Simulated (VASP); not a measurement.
Runs of VASP 6.6.1 on CeNiAsO. It takes space group P4/nmm (No. 129, tetragonal). Conventional cell: a = 4.015 Å, b = 4.015 Å, c = 7.907 Å, α = 90.00°, β = 90.00°, γ = 90.00°. Ce (site symmetry 4mm) is surrounded by 4 O at 2.35 Å. As (site symmetry 4mm) has 4 Ni at 2.33 Å as nearest neighbours. Around Ni (site symmetry -4m2) lie 4 As at 2.33 Å. O (site symmetry -4m2) has 4 Ce at 2.35 Å as nearest neighbours. The cell is a database's computed one.

| task | level | potentials or basis | spin | U | cell | cutoff (eV) | k mesh for the DOS | occupations for the DOS | gap on the mesh (eV) | pressure (GPa) | moment (μB) | relaxed volume (Å³/atom) | largest force (eV/Å) |
| --- | --- | --- | --- | --- | --- | --- | --- | --- | --- | --- | --- | --- | --- |
| relaxation of cell and atoms | LDA | VASP PAW LDA potentials, release 64 (Ce, As, Ni, O) | collinear, ferromagnetic start | - | relaxed | 600 | - | - | none | 0.1 | 0.00 | 14.92 | 0.01 |
| relaxation of cell and atoms | PBE | VASP PAW PBE potentials, release 64 (Ce, As, Ni, O) | collinear, ferromagnetic start | - | relaxed | 900 | - | - | none | 0.0 | 0.00 | 16.03 | - |
| relaxation of cell and atoms | PBE | VASP PAW PBE potentials, release 64 (Ce, As, Ni, O) | collinear, ferromagnetic start | - | relaxed | 600 | - | - | none | 0.0 | 0.00 | (b) | - |
| density of states | PBE | VASP PAW PBE potentials, release 64 (Ce, As, Ni, O) | collinear, antiferromagnetic start | - | as given | 520 | 8 × 8 × 5 | tetrahedron | - | - | 0.00 | - | - |
| relaxation of cell and atoms | revPBE | VASP PAW PBE potentials, release 64 (Ce, As, Ni, O) | collinear, ferromagnetic start | - | relaxed | 600 | - | - | none | 0.1 | 0.00 | 16.34 | 0.01 |
| relaxation of cell and atoms | RPBE | VASP PAW PBE potentials, release 64 (Ce, As, Ni, O) | collinear, ferromagnetic start | - | relaxed | 600 | - | - | none | 0.0 | 0.00 | (a) | 0.01 |
| density of states | PBE+U | VASP PAW PBE potentials, release 64 (Ce, As, Ni, O) | collinear, antiferromagnetic start | Ce f U = 3 eV, Ni d U = 3 eV | as given | 520 | 8 × 8 × 5 | tetrahedron | - | - | 0.00 | - | - |
| density of states | PBE+U | VASP PAW PBE potentials, release 64 (Ce, As, Ni, O) | collinear, antiferromagnetic start | Ce f U = 2 eV, Ni d U = 2 eV | as given | 520 | 8 × 8 × 5 | tetrahedron | - | - | 0.00 | - | - |

Alike in all rows: k mesh 5 × 5 × 3; smearing fermi-dirac 0.05 eV.

**Question.** Estimate the missing entries.

**Answer.** (a) 16.49; (b) 16.02.

Caveats: the magnetic or orbital state may not be the lowest; spin-orbit coupling is left out, which moves the levels of the heavy elements; without U or exact exchange the f levels are misplaced, which can close gaps and shift moments and volumes (some runs); the PAW data sets were made with another functional, which shifts forces and pressure a little (some runs).

A k mesh can miss the band edges, and the runs leave out spin-orbit coupling on As, Ce.

A gap of «none» marks a metal or a gap under the smearing width.

Not every run made on this cell is shown here.

Time and hardware: 8 timed runs behind this (inputs of 8 atoms) needed 14 to 70 min of wall time each (median 21 min), on one MPI rank of various Intel Xeon processors. Among them: revPBE cell relaxation, 14 min; RPBE cell relaxation, 19 min; LDA cell relaxation, 27 min; PBE cell relaxation (2 runs), 14 to 70 min each. Launch command: `mpirun -np 1 vasp_std > vasp.out`. The times give a sense of scale, and aren't a controlled comparison. The hosts were shared with other jobs, which can slow a run.
